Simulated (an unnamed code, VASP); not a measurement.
# Cr (Chromium) in two plane-wave programs

One calculation is typed for both programs; each brings its own data sets and cutoff. How far apart do they land?

Calculated with the unnamed code; plane waves, with VASP 6.6.1 beside it; single point at LDA, single point at PBE and single point at PBEsol.

## Step 1: The structure

It takes space group Im-3m (No. 229, cubic). Conventional cell: a = 2.884 Å, b = 2.884 Å, c = 2.884 Å, α = 90.00°, β = 90.00°, γ = 90.00°. Cr has 8 Cr at 2.50 Å nearest.

Structure file:

```cif
data_structure
_symmetry_space_group_name_H-M 'P 1'
_symmetry_Int_Tables_number 1
_cell_length_a 2.4975
_cell_length_b 2.4975
_cell_length_c 4.9951
_cell_angle_alpha 109.471
_cell_angle_beta 109.471
_cell_angle_gamma 109.471
_cell_volume 23.99
loop_
_atom_site_label
_atom_site_type_symbol
_atom_site_fract_x
_atom_site_fract_y
_atom_site_fract_z
_atom_site_occupancy
Cr1 Cr 0.00000 0.00000 0.00000 1
Cr2 Cr 0.00000 0.00000 0.50000 1
```

## Step 2: unnamed code: single point, LDA

The unnamed code runs on its default PAW (the set named soft_2) files.

A single point gives forces, pressure and levels at one fixed geometry, so differences don't come from the geometry; what else differs is listed under the comparison.

input.yaml reads:

```yaml
crystal:
  lattice:
    - [-1.44195, 1.44195, 1.44195]
    - [1.44195, -1.44195, 1.44195]
    - [2.8839, 2.8839, -2.8839]
  atoms:
    - { symbol: Cr, position: [0.0, 0.0, 0.0], spin: 3.6 }
    - { symbol: Cr, position: [0.0, 0.0, 0.5], spin: -3.6 }
hamiltonian:
  xc: lda
  pseudopotentials: { kind: paw }
magnetization:
  spin_polarized: true
kpoints:
  mp_grid: { grid: [22, 22, 22] }
scf:
  occupations: { method: methfessel_paxton, width: 0.15 }
  n_extra_bands: 9
output:
  forces: true
  stress: true
  eigenvalues: true
```

Launch:

```sh
$ dft run input.yaml --threads 2 --pin off --max-ram 4608MiB --backend cpu --events-out ev --progress --plain --runs-dir out
```

Numbers of over 12 decimals in the logs are rounded to 6 here.

The log of the run:

```text
scf.n_extra_bands = 9 over 14 filled bands (N_el = 28.0): the run solves 23 bands
Engine: dft, aarch64-unknown-linux-gnu
Pseudopotentials: kind: paw
Pseudopotential: Cr, paw, valence charge 14, recommended cutoff 420 eV (normal), Cr.paw
Functional definition: SPW92
  exchange = slater_x
  correlation = pw_c
Crystal: 2 atoms, lattice volume = 23.985 Å³
Basis set: ecut = 420 eV, 459 PW (Γ)
Bands: 23, of which v1, the nominal top of the filled ones, is band 14 counted from 1 (13 counted from 0)
Symmetry: 8 space group operations
Space group: Cmmm (ITA 65), of the structure as read, at distance tolerance 2.9e-5 Å
Magnetic group: BNS 65.490 (UNI 588), of the structure as read, at distance tolerance 2.9e-5 Å
k-points: 1596 of 10648
Non-local potential: Cr, projectors of the file, l = 0: 3, l = 1: 2, l = 2: 3, l = 3: 1
PAW form: soft (Blöchl's): semilocal exchange-correlation on the pseudo side does not see the compensation charge
PAW frozen core: Cr, regenerated for the run's functional, and the local potential with it (the file was generated under x = pbe(κ = 0.804, μ = 0.219515), c = pbe(β = 0.066725))
PAW one-centre angular grid: Cr, 590 points (default); XC on 64 Gauss nodes
Initial density: superposition of atomic densities (chi_scale 0.1, normalization cell)
Starting moments: Σ|m| = 7.2 μB on 2 of 2 sites
Starting magnetic order: antiferromagnet; a translation exchanges its spin sublattices: spin-degenerate at every k-point
Initial wavefunctions: pseudopotential atomic-orbital guess
Functional: x = slater, c = lda
SCF iter   1: F=—  HF=-6654.654425 eV  |F-HF|=—  |Δ(HF+E_count)|=         —  Δρ=2.96e-1 (↑2.96e-1 ↓2.96e-1)  dr2=1.25e1  dr2_m=1.57e1  M=0.000 μB ∫|m|=0.416 μB  β_m=0.30  ethr=3.10e-3  ⟨swp⟩=4.5  Hψ=129275  notcnv=0  defer=73
Mixer restart at iter 1: flushing history
preconditioner: auto → none  [metal: Δε(μ)=0.005 eV  Ē_g=8.970 eV  σ=0.150 eV  W_gap=0.02  n_scr=6 (ndim 8)  ℏωp=26.3 eV  f_vac=0.000  D(μ)=1.06/eV (n_scr^D=6)  sad-step TF]
SCF iter   2: F=—  HF=-6648.787713 eV  |F-HF|=—  |Δ(HF+E_count)|=    5.87e0  Δρ=1.94e-1 (↑1.94e-1 ↓1.94e-1)  dr2=3.73e0  dr2_m=7.30e0  M=0.000 μB ∫|m|=0.501 μB  β_m=0.56  ethr=3.10e-3  ⟨swp⟩=2.0  Hψ=78108  notcnv=0  defer=4845
SCF iter   3: F=—  HF=-6646.039774 eV  |F-HF|=—  |Δ(HF+E_count)|=    2.75e0  Δρ=4.37e-2 (↑4.37e-2 ↓4.37e-2)  dr2=3.90e-1  dr2_m=3.18e-1  M=0.000 μB ∫|m|=0.257 μB  β_m=0.58  ethr=3.10e-3  ⟨swp⟩=2.2  Hψ=58943  notcnv=0  defer=4857
SCF iter   4: F=—  HF=-6645.919541 eV  |F-HF|=—  |Δ(HF+E_count)|=   1.20e-1  Δρ=9.49e-3 (↑9.49e-3 ↓9.49e-3)  dr2=3.16e-2  dr2_m=8.15e-3  M=0.000 μB ∫|m|=0.084 μB  β_m=0.63  ethr=1.39e-3  ⟨swp⟩=2.8  Hψ=75397  notcnv=0  defer=4857
SCF iter   5: F=—  HF=-6645.942617 eV  |F-HF|=—  |Δ(HF+E_count)|=   2.31e-2  Δρ=2.89e-3 (↑2.89e-3 ↓2.89e-3)  dr2=5.04e-3  dr2_m=3.79e-4  M=0.000 μB ∫|m|=0.028 μB  β_m=0.81  ethr=1.13e-4  ⟨swp⟩=2.3  Hψ=59715  notcnv=0  defer=4814
SCF iter   6: F=—  HF=-6645.948112 eV  |F-HF|=—  |Δ(HF+E_count)|=   5.49e-3  Δρ=1.17e-3 (↑1.17e-3 ↓1.17e-3)  dr2=2.79e-4  dr2_m=2.10e-4  M=0.000 μB ∫|m|=0.007 μB  β_m=0.74  ethr=1.80e-5  ⟨swp⟩=2.1  Hψ=44096  notcnv=0  defer=4814
SCF iter   7: F=—  HF=-6645.948042 eV  |F-HF|=—  |Δ(HF+E_count)|=   6.92e-5  Δρ=2.86e-4 (↑2.86e-4 ↓2.86e-4)  dr2=2.84e-6  dr2_m=1.72e-5  M=0.000 μB ∫|m|=0.002 μB  β_m=0.87  ethr=9.97e-7  ⟨swp⟩=2.8  Hψ=58396  notcnv=0  defer=4814
SCF iter   8: F=—  HF=-6645.939138 eV  |F-HF|=—  |Δ(HF+E_count)|=         —  Δρ=1.10e-4 (↑1.10e-4 ↓1.10e-4)  dr2=5.79e-6  dr2_m=3.78e-8  M=0.000 μB ∫|m|=0.001 μB  β_m=0.87  ethr=1.01e-8  ⟨swp⟩=2.1  Hψ=53427  notcnv=0  defer=4814
Mixer restart at iter 8: flushing history
iteration 8: the input's own smearing fills from here on; a Gaussian of 0.15 eV has filled iterations ahead of it
SCF iter   9: F=—  HF=-6645.939140 eV  |F-HF|=—  |Δ(HF+E_count)|=   2.06e-6  S|Δr|=    0.00e0  Δρ=1.36e-4 (↑1.36e-4 ↓1.36e-4)  dr2=1.28e-5  dr2_m=1.80e-8  M=0.000 μB ∫|m|=0.000 μB  β_m=0.64  ethr=1.01e-8  ⟨swp⟩=2.0  Hψ=55062  notcnv=0  defer=4814
SCF iter  10: F=—  HF=-6645.939136 eV  |F-HF|=—  |Δ(HF+E_count)|=   3.79e-6  S|Δr|=    0.00e0  Δρ=2.71e-5 (↑2.71e-5 ↓2.71e-5)  dr2=3.84e-7  dr2_m=1.67e-8  M=0.000 μB ∫|m|=0.000 μB  β_m=0.63  ethr=1.01e-8  ⟨swp⟩=2.0  Hψ=55025  notcnv=0  defer=4814
SCF iter  11: F=—  HF=-6645.939136 eV  |F-HF|=—  |Δ(HF+E_count)|=   1.06e-7  S|Δr|=    0.00e0  Δρ=6.89e-6 (↑6.89e-6 ↓6.89e-6)  dr2=2.63e-9  dr2_m=8.91e-9  M=0.000 μB ∫|m|=0.000 μB  β_m=0.73  ethr=3.57e-10  ⟨swp⟩=7.4  Hψ=155964  notcnv=0
SCF iter  12: F=—  HF=-6645.939136 eV  |F-HF|=—  |Δ(HF+E_count)|=   2.34e-9  S|Δr|=    0.00e0  Δρ=4.24e-6 (↑4.24e-6 ↓4.24e-6)  dr2=1.07e-10  dr2_m=3.90e-9  M=0.000 μB ∫|m|=0.000 μB  β_m=0.87  ethr=9.38e-12  ⟨swp⟩=2.0  Hψ=65889  notcnv=0
SCF iter  13: F=-6645.939136 eV  HF=-6645.939136 eV  |F-HF|=1.91e-11  |Δ(HF+E_count)|=   2.40e-9  S|Δr|=    0.00e0  Δρ=2.85e-7 (↑2.85e-7 ↓2.85e-7)  dr2=2.62e-11  dr2_m=8.59e-12  M=0.000 μB ∫|m|=0.000 μB  ethr=1.00e-12  ⟨swp⟩=2.1  Hψ=65759  notcnv=0
SCF 1 converged in 13 iterations: F = -6645.939136 eV  dr2 = 2.62e-11
  greatest PAW one-centre occupation: 1.000 electrons in one spin orbital (limit 2), on the Cr atom at site 1 (counted from 0), in its partial waves of l = 0
WARN: the starting moments were not kept: the SCF closed with an absolute magnetisation of 3.6e-6 μB, where they sum to 7.2 μB in size (2 sites). That is at most 0.1 of that sum. Measured as dr2_m measures the in/out step, that magnetisation stands 7.8e-12 eV from none, at or under the dr2_threshold of 1.0e-7 eV: it is no larger than a step whose dr2_m would equal this threshold. The system may hold no moment; this S [...]
this state was not tested for a lower state beside it, because cold or Methfessel-Paxton smearing, or corrected tetrahedra, fill the levels in a way that the test cannot read (fill_not_monotonic; see scf.lower_state_search)
SCF converged after 13 iterations
Magnetization: 0.0000 μB (14.0000 up, 14.0000 down)
Absolute magnetization: 0.0000 μB (∫|ρ↑−ρ↓|, with the PAW one-centre terms)
Spin contamination: 0.0000 ħ² per cell (⟨S²⟩ above its minimum at these occupations)
Per-site moments (μB) at R_I (Å): [(-1.6167768660077464e-6, 1.030231), (1.6167768660077464e-6, 1.030231)]
Free energy (F): -6645.939136 eV
Harris-Foulkes:  -6645.939136 eV  (|F-HF|=1.91e-11)
Internal energy: -6645.938273 eV  (E = F + TS)
E sigma→0 (E₀):  -6645.938920 eV
Entropy (-TS):   -0.000863 eV (-0.432 meV/atom)
Fermi energy:    18.262504 eV
--- Per-component energies (eV) ---
  E_band       = -314.780881
  E_kinetic    = 684.997323
  E_local      = -2423.914501  (includes V_loc(G=0)·N_el)
  E_nonlocal   = 165.377467
  E_hartree    = 1046.699789
  E_xc         = -277.615425
  E_vxc        = -356.089476  (∫ρ·V_xc dr)
  E_paw        = -2280.675841  (= ΣΔE_a)
  E_vpaw       = -478.552334  (= ΣTr[D̂ρ^β])
  E_aug_tail   = 0.000725  (compensation charges beyond the density's cutoff)
  E_ewald      = -3561.538060
  E_core_change = 0.730249  (= ΣΔE_core)
  E_smearing   = -0.000863  (= −TS)
  E_closure    = -0.000000  (closes the sum)
  Σ components = -6645.939136   (vs F -6645.939136, Δ=0.00e0)
--- Forces (eV/Å), atoms counted from 1 ---
  atom   1  Cr    -0.00000000    -0.00000000     0.00000000
  atom   2  Cr     0.00000000     0.00000000     0.00000000
  max |Σ_I F_I| component: 4.42e-29 eV/Å
--- Stress (GPa, compression-positive) ---
      -24.546477       0.057384       0.000000
        0.057384     -24.546477       0.000000
       -0.000000      -0.000000     -24.564781
  P = ⅓ Tr σ = -24.5526 GPa (-245.526 kbar)
--- Band table (eV; the first three rows and the last of 3192) ---
  k-point 0 ↑: bands = [... 10 lower, 15.9076, 17.3819, 17.3825, 17.3829, 19.2934, 19.2936, 19.3049, 19.3332, ... 5 higher]
  k-point 1 ↑: bands = [... 10 lower, 15.9143, 17.3744, 17.3814, 17.3968, 19.2095, 19.2837, 19.2942, 19.3594, ... 5 higher]
  k-point 2 ↑: bands = [... 10 lower, 15.9344, 17.3493, 17.3777, 17.4413, 19.0127, 19.2554, 19.2961, 19.3598, ... 5 higher]
  k-point 1595 ↓: bands = [... 10 lower, 15.5559, 15.5559, 17.7907, 17.7907, 18.6139, 18.6139, 20.8003, 20.8003, ... 5 higher]
```

Run time: 82 s. Hardware: 2 threads of Arm Neoverse N1, shared host; peak memory 1.3 GiB; 2.6 min of CPU time.

The column dr2 measures how far the density is from self-consistency, as an energy; F and HF (Harris–Foulkes) agree once it is small.

The run ends at a pressure of -24.55 GPa.

## Step 3: VASP: single point, LDA

The same cell, functional (in two slightly different forms), mesh and smearing now go to VASP, with its own data sets and cutoff.

Lines of VASP's logs that name or quote its potential files are left out.

INCAR reads:

```
SYSTEM = Cr
PREC = Accurate
ENCUT = 400
EDIFF = 1E-07
NELM = 200
ISMEAR = 1
SIGMA = 0.15
LREAL = .FALSE.
ALGO = Normal
GGA = CA
NBANDS = 19
ISPIN = 2
MAGMOM = 3.6 -3.6
LMAXMIX = 4
LORBIT = 11
LWAVE = .FALSE.
LCHARG = .FALSE.
KPAR = 4
LASPH = .TRUE.
```

POSCAR reads:

```
Cr
1.0
   -1.4419500000      1.4419500000      1.4419500000
    1.4419500000     -1.4419500000      1.4419500000
    2.8839000000      2.8839000000     -2.8839000000
Cr
2
Direct
    0.0000000000      0.0000000000      0.0000000000
    0.0000000000      0.0000000000      0.5000000000
```

KPOINTS reads:

```
Automatic mesh
0
Gamma
22 22 22
0 0 0
```

The projector-augmented-wave data sets are Cr_pv (LDA family, release 64).

Launch:

```sh
$ mpirun -np 4 vasp_std
```

The log of the run:

```text
[banner, memory and clock lines left out]
running    4 mpi-ranks, on    1 nodes
 distrk:  each k-point on    1 cores,    4 groups
 distr:  one band on    1 cores,    1 groups

 POSCAR found type information on POSCAR Cr
 POSCAR found :  1 types and       2 ions
 LDA part: xc-table for (Slater(with rela. corr.)+CA(PZ))
 , standard interpolation
 POSCAR, INCAR and KPOINTS ok, starting setup
 FFT: planning ... GRIDC
 FFT: planning ... GRID_SOFT
 FFT: planning ... GRID
 WAVECAR not read
 entering main loop
       N       E                     dE             d eps       ncg     rms          rms(c)
DAV:   1     0.209965604348E+03    0.20997E+03   -0.12045E+04122289   0.129E+03
DAV:   2    -0.147574328299E+02   -0.22472E+03   -0.21983E+03122764   0.397E+02
DAV:   3    -0.219214456996E+02   -0.71640E+01   -0.70682E+01133152   0.861E+01
DAV:   4    -0.220336631537E+02   -0.11222E+00   -0.11185E+00162152   0.975E+00
DAV:   5    -0.220356788403E+02   -0.20157E-02   -0.20084E-02135161   0.122E+00    0.237E+01
DAV:   6    -0.206722168438E+02    0.13635E+01   -0.18257E+01123094   0.442E+01    0.666E+00
DAV:   7    -0.210338862338E+02   -0.36167E+00   -0.10598E+00123306   0.693E+00    0.437E+00
DAV:   8    -0.210610286722E+02   -0.27142E-01   -0.85489E-02160028   0.281E+00    0.151E+00
DAV:   9    -0.210650643624E+02   -0.40357E-02   -0.17728E-01153500   0.375E+00    0.371E-01
DAV:  10    -0.210655249621E+02   -0.46060E-03   -0.11235E-02131553   0.810E-01    0.123E-01
DAV:  11    -0.210655901265E+02   -0.65164E-04   -0.41057E-04150308   0.224E-01    0.585E-02
DAV:  12    -0.210656219718E+02   -0.31845E-04   -0.18242E-04163909   0.141E-01    0.189E-02
DAV:  13    -0.210656253451E+02   -0.33733E-05   -0.18152E-05152032   0.362E-02    0.617E-03
DAV:  14    -0.210656256030E+02   -0.25797E-06   -0.77954E-07133463   0.850E-03    0.246E-03
DAV:  15    -0.210656256086E+02   -0.55893E-08   -0.13580E-07 76629   0.272E-03
   1 F= -.21065626E+02 E0= -.21065351E+02  d E =-.824907E-03  mag=     0.0000
```

Hardware: 4 MPI ranks of AMD EPYC 7R43 (Zen 3), shared host.

From OUTCAR (step 3):

```text
ion  position               nearest neighbor table
   1  0.000  0.000  0.000-   2 2.50   2 2.50   2 2.50   2 2.50   2 2.88   2 2.88   2 2.88   2 2.88

  LATTYP: Found a base centered orthorhombic cell.
 ALAT       =     2.8839000000
 B/A-ratio  =     1.4142135624
 C/A-ratio  =     1.4142135624

 Subroutine GETGRP returns: Found  8 space group operations
 (whereof  8 operations were pure point group operations)

The static configuration has the point symmetry D_2h.

 Found   1596 irreducible k-points:

   k-points           NKPTS =   1596   k-points in BZ     NKDIM =   1596   number of bands    NBANDS=     19

   dimension x,y,z NGX =    16 NGY =   16 NGZ =   36
   dimension x,y,z NGXF=    32 NGYF=   32 NGZF=   72

   ENCUT  =  400.0 eV  29.40 Ry    5.42 a.u.   4.07  4.07  8.15*2*pi/ulx,y,z

   NELECT =      24.0000    total number of electrons

 k-points in reciprocal lattice and weights: Automatic mesh
   0.00000000  0.00000000  0.00000000       0.000
   0.04545455  0.00000000  0.00000000       0.001
   0.09090909  0.00000000  0.00000000       0.001
   0.13636364  0.00000000  0.00000000       0.001
   0.18181818  0.00000000  0.00000000       0.001
   0.22727273  0.00000000  0.00000000       0.001
   0.27272727  0.00000000  0.00000000       0.001
   0.31818182  0.00000000  0.00000000       0.001
   0.36363636  0.00000000  0.00000000       0.001
[...]
-0.45454545  0.45454545  0.50000000       0.000
   0.50000000  0.50000000  0.50000000       0.000

 average (electrostatic) potential at core
       1 -66.9719       2 -66.9719

 E-fermi :  10.2646

 spin component 1
 k-point     1 :       0.0000    0.0000    0.0000
  band No.  band energies     occupation
    ...
      8       6.0053      1.00000
      9       7.9192      1.00000
     10       9.3852      1.00000
     11       9.3858      1.00000
     12       9.3862      1.00000
     13      11.2863     -0.00000
     14      11.2864     -0.00000
     15      11.2987     -0.00000
     16      11.3727     -0.00000
     17      11.6006     -0.00000
    ...

 k-point     2 :       0.0455    0.0000    0.0000
  band No.  band energies     occupation
    ...
      8       6.0572      1.00000
      9       7.9356      1.00000
     10       9.3523      1.00000
     11       9.3812      1.00000
     12       9.4453      1.00000
     13      10.8919     -0.00000
     14      11.2484     -0.00000
     15      11.2886     -0.00000
     16      11.2932     -0.00000
     17      11.8277     -0.00000
    ...

 k-point     3 :       0.0909    0.0000    0.0000
  band No.  band energies     occupation
    ...
      9       7.9796      1.00000
     10       9.2559      1.00000
     11       9.3602      1.00000
     12       9.6198      1.00000
     13      10.2362      0.65700
     14      11.1515     -0.00000
     15      11.2579     -0.00000
     16      11.2963     -0.00000
     17      11.8920     -0.00000
     18      13.6060      0.00000
    ...

 k-point     4 :       0.1364    0.0000    0.0000
  band No.  band energies     occupation
    ...
      9       8.0311      1.00000
     10       9.1066      1.00000
     11       9.3063      1.00000
     12       9.5936      1.00000
     13       9.9019      1.00166
     14      11.0410     -0.00000
     15      11.2058     -0.00000
     16      11.3111     -0.00000
     17      11.8503     -0.00000
     18      14.0524      0.00000
    ...

 k-point     5 :       0.1818    0.0000    0.0000
  band No.  band energies     occupation
    ...
      8       6.7489      1.00000
      9       8.0498      1.00000
     10       8.9199      1.00000
     11       9.0522      1.00000
     12       9.2119      1.00000
     13      10.2779      0.42520
     14      10.9699     -0.00000
     15      11.1501     -0.00000
     16      11.3349     -0.00000
     17      11.7911     -0.00000
    ...

 k-point     6 :       0.2273    0.0000    0.0000
  band No.  band energies     occupation
    ...
      8       7.0122      1.00000
      9       7.9923      1.00000
     10       8.7138      1.00000
     11       8.7398      1.00000
     12       9.1107      1.00000
     13      10.7287     -0.00005
     14      10.9666     -0.00000
     15      11.1128     -0.00000
     16      11.3691     -0.00000
     17      11.7544     -0.00000
    ...

  Total       -3.8846763     -3.8846763     -3.8868129      0.0054292      0.0000000      0.0000000
  in kB     -259.4925106   -259.4925106   -259.6352360      0.3626636      0.0000000      0.0000000
  external PRESSURE =    -259.5400857 kB  Pullay stress =       0.0000000 kB

  energy-cutoff  :      400.00
  volume of cell :       23.99
      direct lattice vectors                 reciprocal lattice vectors
    -1.441950000  1.441950000  1.441950000     0.000000000  0.346752661  0.346752661
     1.441950000 -1.441950000  1.441950000     0.346752661  0.000000000  0.346752661
     2.883900000  2.883900000 -2.883900000     0.173376331  0.173376331  0.000000000

 POSITION                                       TOTAL-FORCE (eV/Angst)
 -----------------------------------------------------------------------------------
      0.00000      0.00000      0.00000        -0.000000     -0.000000     -0.000000
      1.44195      1.44195     -1.44195         0.000000      0.000000      0.000000
 -----------------------------------------------------------------------------------
    total drift:                                0.000000      0.000000     -0.000000

  FREE ENERGIE OF THE ION-ELECTRON SYSTEM (eV)
  ---------------------------------------------------
  free  energy   TOTEN  =       -21.0656256086 eV

  energy  without entropy=      -21.0648007020  energy(sigma->0) =      -21.06535064

 total charge
# of ion       s       p       d       tot
------------------------------------------
    1        0.415   6.377   4.192  10.984
    2        0.415   6.377   4.192  10.984
--------------------------------------------------
tot          0.830  12.754   8.383  21.967

 magnetization (x)
# of ion       s       p       d       tot
------------------------------------------
    1        0.000   0.000   0.000   0.000
    2       -0.000  -0.000  -0.000  -0.000
--------------------------------------------------
tot          0.000   0.000   0.000   0.000

[... 1 further part left out ...]
```

The moments of the start collapse, so the state is non-magnetic; other starts or orders were not tried.

## Step 4: Differences

Known differences besides the PAW data sets themselves: the two LDA forms differ slightly; the data sets hold 28 valence electrons in the unnamed code (default PAW (the set named soft_2) files) and 24 in VASP; the cutoff is 420 eV in the unnamed code and 400 eV in VASP; the unnamed code makes its cores anew for this functional, VASP keeps those of its LDA data sets. Total energies have different zeros and are not compared.

Compared:

| quantity | unnamed code | VASP | difference |
| --- | --- | --- | --- |
| pressure (GPa) | -24.55 | -25.95 | +1.40 |

The unnamed code's pressure holds a Pulay correction of 0.15 GPa; VASP's holds none.

## Step 5: What moves the difference

The difference is large enough to ask for its cause, so further runs change the set-up of one program at a time, as the table lists.

| run | difference in pressure (GPa) |
| --- | --- |
| as above | 1.4 |
| cores kept as stored, as VASP does, whose cores stay as stored | 1.5 |
| unnamed code's larger PAW set (cutoff 1070 eV) | 1.4 |
| norm-conserving potentials (cutoff 1279 eV) | 1.6 |

Wall times of the further runs, in the table's order: the unnamed code 80 s, the unnamed code 4.9 min and the unnamed code 4.6 min, on 2 threads of Arm Neoverse N1, shared host.

(Continued in part 2 of 2.)

[Lines on the potential files, build, host, timing and source positions are cut from VASP's logs without a mark.]

[Logs are printed without paths, hosts, clocks, repeated set-up lines and the standing remarks that a program may print on its own settings, such as how far it seeks lower states.]

[Hosts, paths, dates, database ids (printed as entryN), source tags and the programs' standing remarks are cut or masked in the printed files.]
